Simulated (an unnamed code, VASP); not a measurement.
**Cross-check of CO2 between VASP and the unnamed code**

One calculation is typed for both programs; each brings its own data sets. How far apart do they land? The cell is taken from a series of runs on this material, whose earlier steps may have relaxed, scaled, displaced or heated it; both programs get it as it stands.

Method: plane waves, with VASP 6.6.1 beside it; PBE, in the unnamed code.

### Step 1. The starting structure

It takes space group Pa-3 (No. 205, cubic). The conventional cell has a = 5.332 Å, b = 5.332 Å, c = 5.332 Å, α = 90.00°, β = 90.00°, γ = 90.00°. Nearest to C lie 2 O at 1.17 Å. O has 1 C at 1.17 Å nearest. Farther neighbours and most contacts between anions are not listed.

Coordinates:

```xyz
12
Lattice="5.3322 0.0000 0.0000 0.0000 5.3322 0.0000 0.0000 0.0000 5.3322" Properties=species:S:1:pos:R:3 pbc="T T T"
C     0.0000    0.0000    0.0000
C     2.6661    0.0000    2.6661
C     2.6661    2.6661    0.0000
C     0.0000    2.6661    2.6661
O     0.6735    0.6735    0.6735
O     1.9926    4.6587    3.3396
O     3.3396    1.9926    4.6587
O     4.6587    3.3396    1.9926
O     4.6587    4.6587    4.6587
O     3.3396    0.6735    1.9926
O     1.9926    3.3396    0.6735
O     0.6735    1.9926    3.3396
```

### Step 2. VASP: single point, PBE, pair 1

With cell and atoms fixed, the geometry can't cause a difference; cores, projectors, grids and the points listed under the comparison can.

Lines of VASP's logs that name or quote its potential files are left out.

Input file INCAR:

```
SYSTEM = CO2
PREC = Accurate
ENCUT = 600
EDIFF = 1E-06
NELM = 120
ISMEAR = -1
SIGMA = 0.02
LREAL = .FALSE.
ALGO = Normal
GGA = PE
NBANDS = 44
LORBIT = 11
LWAVE = .FALSE.
LCHARG = .FALSE.
ISIF = 2
LASPH = .TRUE.
GGA_COMPAT = .FALSE.
EFERMI = MIDGAP
KPAR = 2
```

Input file POSCAR:

```
CO2
1.0
    5.3321610816      0.0000000000      0.0000000000
    0.0000000000      5.3321610816      0.0000000000
    0.0000000000      0.0000000000      5.3321610816
C O
4 8
Direct
    0.0000000000      0.0000000000      0.0000000000
    0.5000000000      0.0000000000      0.5000000000
    0.5000000000      0.5000000000      0.0000000000
    0.0000000000      0.5000000000      0.5000000000
    0.1263094351      0.1263094351      0.1263094351
    0.3736905649      0.8736905649      0.6263094351
    0.6263094351      0.3736905649      0.8736905649
    0.8736905649      0.6263094351      0.3736905649
    0.8736905649      0.8736905649      0.8736905649
    0.6263094351      0.1263094351      0.3736905649
    0.3736905649      0.6263094351      0.1263094351
    0.1263094351      0.3736905649      0.6263094351
```

Input file KPOINTS:

```
Automatic mesh
0
Gamma
4 4 4
0 0 0
```

PAW data sets: C and O (PBE family, release 64).

Run with:

```sh
mpirun -np 2 vasp_std
```

Numbers of over 12 decimals in the logs are rounded to 6 here.

What it wrote:

```text
[banner, memory and clock lines left out]
running    2 mpi-ranks, on    1 nodes
 distrk:  each k-point on    1 cores,    2 groups
 distr:  one band on    1 cores,    1 groups

 POSCAR found type information on POSCAR C O
 POSCAR found :  2 types and      12 ions
 LDA part: xc-table for (Slater+PW92), standard interpolation
 POSCAR, INCAR and KPOINTS ok, starting setup
 FFT: planning ... GRIDC
 FFT: planning ... GRID_SOFT
 FFT: planning ... GRID
 WAVECAR not read
 entering main loop
       N       E                     dE             d eps       ncg     rms          rms(c)
DAV:   1     0.417123382949E+03    0.41712E+03   -0.37491E+04   968   0.152E+03
DAV:   2    -0.697140039259E+02   -0.48684E+03   -0.47097E+03  1296   0.336E+02
DAV:   3    -0.977046050429E+02   -0.27991E+02   -0.27762E+02  1144   0.817E+01
DAV:   4    -0.980404135752E+02   -0.33581E+00   -0.33442E+00  1164   0.999E+00
DAV:   5    -0.980453921473E+02   -0.49786E-02   -0.49777E-02  1112   0.120E+00    0.191E+01
DAV:   6    -0.922592914613E+02    0.57861E+01   -0.17353E+01  1072   0.224E+01    0.872E+00
DAV:   7    -0.918763891712E+02    0.38290E+00   -0.85013E-01  1112   0.518E+00    0.487E+00
DAV:   8    -0.917789384911E+02    0.97451E-01   -0.62366E-01  1068   0.383E+00    0.103E+00
DAV:   9    -0.917653227446E+02    0.13616E-01   -0.50219E-02  1036   0.125E+00    0.421E-01
DAV:  10    -0.917661576167E+02   -0.83487E-03   -0.95266E-03  1132   0.447E-01    0.833E-02
DAV:  11    -0.917663683935E+02   -0.21078E-03   -0.27208E-04  1072   0.972E-02    0.355E-02
DAV:  12    -0.917664243796E+02   -0.55986E-04   -0.47652E-05  1120   0.404E-02    0.530E-03
DAV:  13    -0.917664248429E+02   -0.46333E-06   -0.29181E-06   828   0.995E-03
   1 F= -.91766425E+02 E0= -.91766425E+02  d E =0.000000E+00
```

From OUTCAR (step 2):

```text
ion  position               nearest neighbor table
   1  0.000  0.000  0.000-   5 1.17   9 1.17
   2  0.500  0.000  0.500-   6 1.17  10 1.17
   3  0.500  0.500  0.000-   7 1.17  11 1.17
   4  0.000  0.500  0.500-   8 1.17  12 1.17
   5  0.126  0.126  0.126-   1 1.17
   6  0.374  0.874  0.626-   2 1.17
   7  0.626  0.374  0.874-   3 1.17
   8  0.874  0.626  0.374-   4 1.17
   9  0.874  0.874  0.874-   1 1.17
  10  0.626  0.126  0.374-   2 1.17
  11  0.374  0.626  0.126-   3 1.17
  12  0.126  0.374  0.626-   4 1.17

  LATTYP: Found a simple cubic cell.
 ALAT       =     5.3321610816

 Subroutine GETGRP returns: Found 24 space group operations
 (whereof  6 operations were pure point group operations)

The static configuration has the point symmetry S_6 .
 The point group associated with its full space group is T_h .

 Found     11 irreducible k-points:

   k-points           NKPTS =     11   k-points in BZ     NKDIM =     11   number of bands    NBANDS=     44

   dimension x,y,z NGX =    48 NGY =   48 NGZ =   48
   dimension x,y,z NGXF=    96 NGYF=   96 NGZF=   96

   ENCUT  =  600.0 eV  44.10 Ry    6.64 a.u.  10.65 10.65 10.65*2*pi/ulx,y,z

   NELECT =      64.0000    total number of electrons

 k-points in reciprocal lattice and weights: Automatic mesh
   0.00000000  0.00000000  0.00000000       0.016
   0.25000000  0.00000000  0.00000000       0.094
   0.50000000  0.00000000  0.00000000       0.047
   0.25000000  0.25000000  0.00000000       0.188
   0.50000000  0.25000000  0.00000000       0.094
  -0.25000000  0.50000000  0.00000000       0.094
   0.50000000  0.50000000  0.00000000       0.047
   0.25000000  0.25000000  0.25000000       0.125
   0.50000000  0.25000000  0.25000000       0.188
   0.50000000  0.50000000  0.25000000       0.094
   0.50000000  0.50000000  0.50000000       0.016

 average (electrostatic) potential at core
       1 -57.6755       2 -57.6755       3 -57.6755       4 -57.6755       5 -76.6591
       6 -76.6591       7 -76.6591       8 -76.6591       9 -76.6591      10 -76.6591
      11 -76.6591      12 -76.6591

 E-fermi :   0.8293

 k-point     1 :       0.0000    0.0000    0.0000
  band No.  band energies     occupation
    ...
     28      -2.9314      2.00000
     29      -2.9314      2.00000
     30      -2.9314      2.00000
     31      -2.6517      2.00000
     32      -2.6517      2.00000
     33       4.3103      0.00000
     34       5.1771      0.00000
     35       5.1771      0.00000
     36       5.1771      0.00000
     37       5.5621      0.00000
    ...

 k-point     2 :       0.2500    0.0000    0.0000
  band No.  band energies     occupation
    ...
     28      -2.9757      2.00000
     29      -2.9703      2.00000
     30      -2.8649      2.00000
     31      -2.7990      2.00000
     32      -2.6725      2.00000
     33       4.7361      0.00000
     34       5.1063      0.00000
     35       5.2850      0.00000
     36       5.3578      0.00000
     37       5.3658      0.00000
    ...

 k-point     3 :       0.5000    0.0000    0.0000
  band No.  band energies     occupation
    ...
     28      -3.1742      2.00000
     29      -3.0711      2.00000
     30      -3.0711      2.00000
     31      -2.7465      2.00000
     32      -2.7465      2.00000
     33       5.1128      0.00000
     34       5.1128      0.00000
     35       5.4220      0.00000
     36       5.4220      0.00000
     37       5.7643      0.00000
    ...

  Total        5.2095659      5.2095659      5.2095659      0.0000000     -0.0000000      0.0000000
  in kB       55.0557058     55.0557058     55.0557058      0.0000000     -0.0000000      0.0000000
  external PRESSURE =      55.0557058 kB  Pullay stress =       0.0000000 kB

  energy-cutoff  :      600.00
  volume of cell :      151.60
      direct lattice vectors                 reciprocal lattice vectors
     5.332161082  0.000000000  0.000000000     0.187541221  0.000000000  0.000000000
     0.000000000  5.332161082  0.000000000     0.000000000  0.187541221  0.000000000
     0.000000000  0.000000000  5.332161082     0.000000000  0.000000000  0.187541221

 POSITION                                       TOTAL-FORCE (eV/Angst)
 -----------------------------------------------------------------------------------
      0.00000      0.00000      0.00000         0.000000      0.000000     -0.000000
      2.66608      0.00000      2.66608         0.000000      0.000000     -0.000000
      2.66608      2.66608      0.00000         0.000000      0.000000     -0.000000
      0.00000      2.66608      2.66608         0.000000      0.000000     -0.000000
      0.67350      0.67350      0.67350         0.355536      0.355536      0.355536
      1.99258      4.65866      3.33958        -0.355536     -0.355536      0.355536
      3.33958      1.99258      4.65866         0.355536     -0.355536     -0.355536
      4.65866      3.33958      1.99258        -0.355536      0.355536     -0.355536
      4.65866      4.65866      4.65866        -0.355536     -0.355536     -0.355536
      3.33958      0.67350      1.99258         0.355536      0.355536     -0.355536
      1.99258      3.33958      0.67350        -0.355536      0.355536      0.355536
      0.67350      1.99258      3.33958         0.355536     -0.355536      0.355536
 -----------------------------------------------------------------------------------
    total drift:                               -0.000000     -0.000000      0.000000

  FREE ENERGIE OF THE ION-ELECTRON SYSTEM (eV)
  ---------------------------------------------------
  free  energy   TOTEN  =       -91.7664248429 eV

  energy  without entropy=      -91.7664248429  energy(sigma->0) =      -91.76642484

 total charge
# of ion       s       p       d       tot
------------------------------------------
    1        0.937   1.819   0.000   2.756
    2        0.937   1.819   0.000   2.756
    3        0.937   1.819   0.000   2.756
    4        0.937   1.819   0.000   2.756
    5        1.600   3.571   0.000   5.171
    6        1.600   3.571   0.000   5.171
    7        1.600   3.571   0.000   5.171
    8        1.600   3.571   0.000   5.171
    9        1.600   3.571   0.000   5.171
   10        1.600   3.571   0.000   5.171
   11        1.600   3.571   0.000   5.171
   12        1.600   3.571   0.000   5.171
--------------------------------------------------
tot         16.549  35.846   0.000  52.396

[... 3 further parts left out ...]
```

The run ends at a pressure of 5.51 GPa, with forces up to 0.62 eV/Å.

### Step 3. The unnamed code: single point, PBE, pair 1

The unnamed code runs on its PAW soft_1 files.

The same cell, functional, mesh and smearing now go to the unnamed code, which takes its cutoff from its data sets.

Input file input.yaml:

```yaml
crystal:
  lattice:
    - [5.3321610816, 0.0, 0.0]
    - [0.0, 5.3321610816, 0.0]
    - [0.0, 0.0, 5.3321610816]
  atoms:
    - { symbol: C, position: [0.0, 0.0, 0.0] }
    - { symbol: C, position: [0.5, 0.0, 0.5] }
    - { symbol: C, position: [0.5, 0.5, 0.0] }
    - { symbol: C, position: [0.0, 0.5, 0.5] }
    - { symbol: O, position: [0.1263094351, 0.1263094351, 0.1263094351] }
    - { symbol: O, position: [0.3736905649, 0.8736905649, 0.6263094351] }
    - { symbol: O, position: [0.6263094351, 0.3736905649, 0.8736905649] }
    - { symbol: O, position: [0.8736905649, 0.6263094351, 0.3736905649] }
    - { symbol: O, position: [0.8736905649, 0.8736905649, 0.8736905649] }
    - { symbol: O, position: [0.6263094351, 0.1263094351, 0.3736905649] }
    - { symbol: O, position: [0.3736905649, 0.6263094351, 0.1263094351] }
    - { symbol: O, position: [0.1263094351, 0.3736905649, 0.6263094351] }
kpoints:
  mp_grid: { grid: [4, 4, 4] }
  band_path:
    path:
      - [0.0, 0.0, 0.0]
      - [0.0, 0.5, 0.0]
      - [0.5, 0.5, 0.0]
      - [0.5, 0.5, 0.5]
      - [0.5, 0.0, 0.0]
    npoints: 1
hamiltonian:
  xc: pbe
  pseudopotentials: { kind: paw, paw: { folder: soft_1 } }
scf:
  occupations: { method: fermi_dirac, width: 0.02 }
  n_extra_bands: 8
output:
  eigenvalues: true
  forces: true
  stress: true
```

Run with:

```sh
dft run input.yaml --threads 3 --pin off --max-ram 92160MiB --backend cuda --events-out ev --progress --plain --runs-dir out --devices 1 --max-vram 13GiB
```

What it wrote:

```text
scf.n_extra_bands = 8 over 32 filled bands (N_el = 64.0): the run solves 40 bands
GPUs: using 1 of 1 available (devices: 1).
Engine: dft, x86_64-unknown-linux-gnu
Pseudopotentials: kind: paw
Pseudopotential: C, paw, valence charge 4, recommended cutoff 420 eV (normal), soft_1/C.paw
Pseudopotential: O, paw, valence charge 6, recommended cutoff 420 eV (normal), soft_1/O.paw
Functional definition: PBE
  parameter kappa = 0.804
  parameter beta = 0.066725
  exchange = pbe_x(kappa = kappa, mu = beta*pi^2/3)
  correlation = pbe_c(beta = beta)
device memory: the entry about to start is reckoned to put 2.5 GiB on a device that reports 45.6 GiB free (of which the cap on the GPU budget leaves the run 13.0 GiB)
GPU FFT provider: cuFFT
GPU libraries: cuBLAS 13.8.2, cuFFT 12.4.0, cuSOLVER 12.3.4
Crystal: 12 atoms, lattice volume = 151.604 Å³
Basis set: ecut = 420 eV, 2945 PW (Γ), exchange–correlation on 72×72×72 points (8 copies of the dense FFT grid, shifted against one another)
Bands: 40, of which v1, the nominal top of the filled ones, is band 32 counted from 1 (31 counted from 0)
Symmetry: 24 space group operations
Space group: Pa-3 (ITA 205), of the structure as read, at distance tolerance 5.3e-5 Å
k-points: 11 of 64
Non-local potential: C, projectors of the file, l = 0: 2, l = 1: 2, l = 2: 1
Non-local potential: O, projectors of the file, l = 0: 2, l = 1: 2, l = 2: 1
PAW form: soft (Blöchl's): semilocal exchange-correlation on the pseudo side does not see the compensation charge
PAW one-centre angular grid: C, 110 points (default); XC on 64 Gauss nodes
PAW one-centre angular grid: O, 110 points (default); XC on 64 Gauss nodes
Initial density: superposition of atomic densities (chi_scale 0.1, normalization cell, long waves kept (reshape's long-wave potential 0.01 eV rms))
Initial wavefunctions: pseudopotential atomic-orbital guess
GPU buffer pool allocated for 46656 grid points (all kernels)
GPU transforms: local potential and band sums: pruned to the plane-wave sphere, on 36×36×36
Functional: x = pbe(κ = 0.804, μ = 0.219515), c = pbe(β = 0.066725)
SCF iter   1: F=—  HF=-5542.726749 eV  |F-HF|=—  |Δ(HF+E_count)|=         —  Δρ=1.05e-1  dr2=1.20e1  ethr=3.10e-3  ⟨swp⟩=6.8  Hψ=2050  notcnv=0
preconditioner: auto → Resta (q_TF=auto, 2.363 Å⁻¹)  ε∞=3.3  [insulator: Δε(μ)=7.925 eV  Ē_g=15.998 eV  σ=0.020 eV  W_gap=1.00  n_scr=32 (ndim 8)  ℏωp=24.1 eV  f_vac=0.042  D(μ)=0.00/eV (n_scr^D=0)  ε∞_Penn≈3.3]
SCF iter   2: F=—  HF=-5539.669256 eV  |F-HF|=—  |Δ(HF+E_count)|=    3.06e0  Δρ=4.40e-2  dr2=1.60e0  ethr=3.10e-3  ⟨swp⟩=3.0  Hψ=981  notcnv=0  defer=35
SCF iter   3: F=—  HF=-5539.296442 eV  |F-HF|=—  |Δ(HF+E_count)|=   3.73e-1  Δρ=1.76e-2  dr2=3.44e-1  ethr=2.50e-3  ⟨swp⟩=2.3  Hψ=711  notcnv=0  defer=35
SCF iter   4: F=—  HF=-5539.245291 eV  |F-HF|=—  |Δ(HF+E_count)|=   5.12e-2  Δρ=4.40e-3  dr2=1.30e-2  ethr=5.37e-4  ⟨swp⟩=2.0  Hψ=804  notcnv=0  defer=35
SCF iter   5: F=—  HF=-5539.252965 eV  |F-HF|=—  |Δ(HF+E_count)|=   7.67e-3  Δρ=6.69e-4  dr2=7.62e-4  ethr=2.03e-5  ⟨swp⟩=2.3  Hψ=755  notcnv=0  defer=35
SCF iter   6: F=—  HF=-5539.253001 eV  |F-HF|=—  |Δ(HF+E_count)|=   3.55e-5  Δρ=2.80e-4  dr2=7.24e-5  ethr=1.19e-6  ⟨swp⟩=2.0  Hψ=810  notcnv=0  defer=35
SCF iter   7: F=—  HF=-5539.253756 eV  |F-HF|=—  |Δ(HF+E_count)|=   7.55e-4  Δρ=5.42e-5  dr2=2.69e-6  ethr=1.13e-7  ⟨swp⟩=2.0  Hψ=695  notcnv=0  defer=35
SCF iter   8: F=-5539.253757 eV  HF=-5539.253757 eV  |F-HF|=5.27e-9  |Δ(HF+E_count)|=   6.18e-7  Δρ=7.91e-6  dr2=5.64e-8  ethr=1.56e-10  ⟨swp⟩=10.8  Hψ=2639  notcnv=0
SCF 1 converged in 8 iterations: F = -5539.253757 eV  dr2 = 5.64e-8
  greatest PAW one-centre occupation: 0.883 electrons in one spin orbital (limit 2), on the O atom at site 11 (counted from 0), in its partial waves of l = 0
device memory: the entry about to start is reckoned to put 1.8 GiB on a device that reports 45.3 GiB free (of which the cap on the GPU budget leaves the run 13.0 GiB)
NSCF: frozen V_eff on 5 k-points
SCF converged after 8 iterations
Free energy (F): -5539.253757 eV
Harris-Foulkes:  -5539.253757 eV  (|F-HF|=5.27e-9)
Internal energy: -5539.253757 eV  (E = F + TS)
E sigma→0 (E₀):  -5539.253757 eV
Fermi energy:    2.622278 eV
--- Per-component energies (eV) ---
  E_band       = -525.563099
  E_kinetic    = 1683.070305
  E_local      = -4363.126573  (includes V_loc(G=0)·N_el)
  E_nonlocal   = 519.978842
  E_hartree    = 1477.937787
  E_xc         = -745.182927
  E_vxc        = -940.519023  (∫ρ·V_xc dr)
  E_paw        = -1703.981142  (= ΣΔE_a)
  E_vpaw       = -380.862633  (= ΣTr[D̂ρ^β])
  E_aug_tail   = 0.006358  (compensation charges beyond the density's cutoff)
  E_ewald      = -2407.956407
  E_smearing   = -0.000000  (= −TS)
  E_closure    = 0.000000  (closes the sum)
  Σ components = -5539.253757   (vs F -5539.253757, Δ=0.00e0)
--- Forces (eV/Å), atoms counted from 1 ---
  atom   1  C      0.00000000    -0.00000000    -0.00000000
  atom   2  C     -0.00000000    -0.00000000     0.00000000
  atom   3  C      0.00000000    -0.00000000     0.00000000
  atom   4  C      0.00000000    -0.00000000    -0.00000000
  atom   5  O      0.00003758     0.00003758     0.00003758
  atom   6  O     -0.00003758    -0.00003758     0.00003758
  atom   7  O      0.00003758    -0.00003758    -0.00003758
  atom   8  O     -0.00003758     0.00003758    -0.00003758
  atom   9  O     -0.00003758    -0.00003758    -0.00003758
  atom  10  O      0.00003758     0.00003758    -0.00003758
  atom  11  O     -0.00003758     0.00003758     0.00003758
  atom  12  O      0.00003758    -0.00003758     0.00003758
  max |Σ_I F_I| component: 1.01e-18 eV/Å
--- Stress (GPa, compression-positive) ---
        4.009588       0.000000       0.000000
        0.000000       4.009588       0.000000
        0.000000       0.000000       4.009588
  P = ⅓ Tr σ = 4.0096 GPa (40.096 kbar)
--- Band table (eV; the first three rows and the last of 11) ---
  k-point 0: bands = [... 28 lower, -1.1663, -1.1663, -0.8857, -0.8857, 6.1016, 6.9399, 6.9399, 6.9399, ... 4 higher]
  k-point 1: bands = [... 28 lower, -1.2053, -1.0996, -1.0334, -0.9066, 6.5258, 6.8716, 7.0477, 7.1217, ... 4 higher]
  k-point 2: bands = [... 28 lower, -1.3064, -1.3064, -0.9810, -0.9810, 6.8808, 6.8808, 7.1879, 7.1879, ... 4 higher]
  k-point 10: bands = [... 28 lower, -1.3306, -1.3306, -1.3306, -1.3306, 6.8500, 6.8500, 6.8500, 6.8500, ... 4 higher]
```

The job ended after 5.9 s (1 × NVIDIA H100 80GB HBM3 (shared by up to 6 runs) with 3 threads of AMD EPYC 7R13 (Zen 3), shared host; peak memory 0.92 GiB).

In the SCF lines HF is the Harris–Foulkes energy and dr2 the Hartree energy of the density residual, in eV; the loop may stop once dr2 is under the threshold and the program's other checks hold. Hψ counts applications of the Hamiltonian.

### Step 4. Comparison

Known differences besides the potentials themselves: the cutoff is 420 eV in the unnamed code and 600 eV in VASP. Total energies have different zeros and are not compared.

The two programs side by side:

```tsv
quantity	unnamed code	VASP	difference
pressure (GPa)	4.01	5.51	-1.50
gap on the k mesh (eV)	6.987	6.962	+0.025
```

Forces on 7 of the 12 atoms, those with the largest forces and the largest differences (eV/Å; atoms numbered as in POSCAR):

```tsv
atom	unnamed code x, y, z	VASP x, y, z
O5	0.000, 0.000, 0.000	0.356, 0.356, 0.356
O6	0.000, 0.000, 0.000	-0.356, -0.356, 0.356
O7	0.000, 0.000, 0.000	0.356, -0.356, -0.356
O8	0.000, 0.000, 0.000	-0.356, 0.356, -0.356
O10	0.000, 0.000, 0.000	0.356, 0.356, -0.356
O11	0.000, 0.000, 0.000	-0.356, 0.356, 0.356
O12	0.000, 0.000, 0.000	0.356, -0.356, 0.356
```

The forces differ by 290 meV/Å r.m.s., where the r.m.s. force is 0.000 eV/Å in the unnamed code and 0.290 eV/Å in VASP: the atoms lie near their places of rest in the unnamed code, so a percentage would say little (all taken over all components). A gap on the mesh is an upper bound, since the band edges may lie between its points.

(Part 1 of 2 ends here.)

[Lines on the potential files, build, host, timing and source positions are cut from VASP's logs without a mark.]

[Logs are printed without paths, hosts, clocks, repeated set-up lines and the standing remarks that a program may print on its own settings, such as how far it seeks lower states.]

[Hosts, paths, dates, database ids (printed as entryN), source tags and the programs' standing remarks are cut or masked in the printed files.]

[VASP runs that did not converge can be left out without a line of their own.]
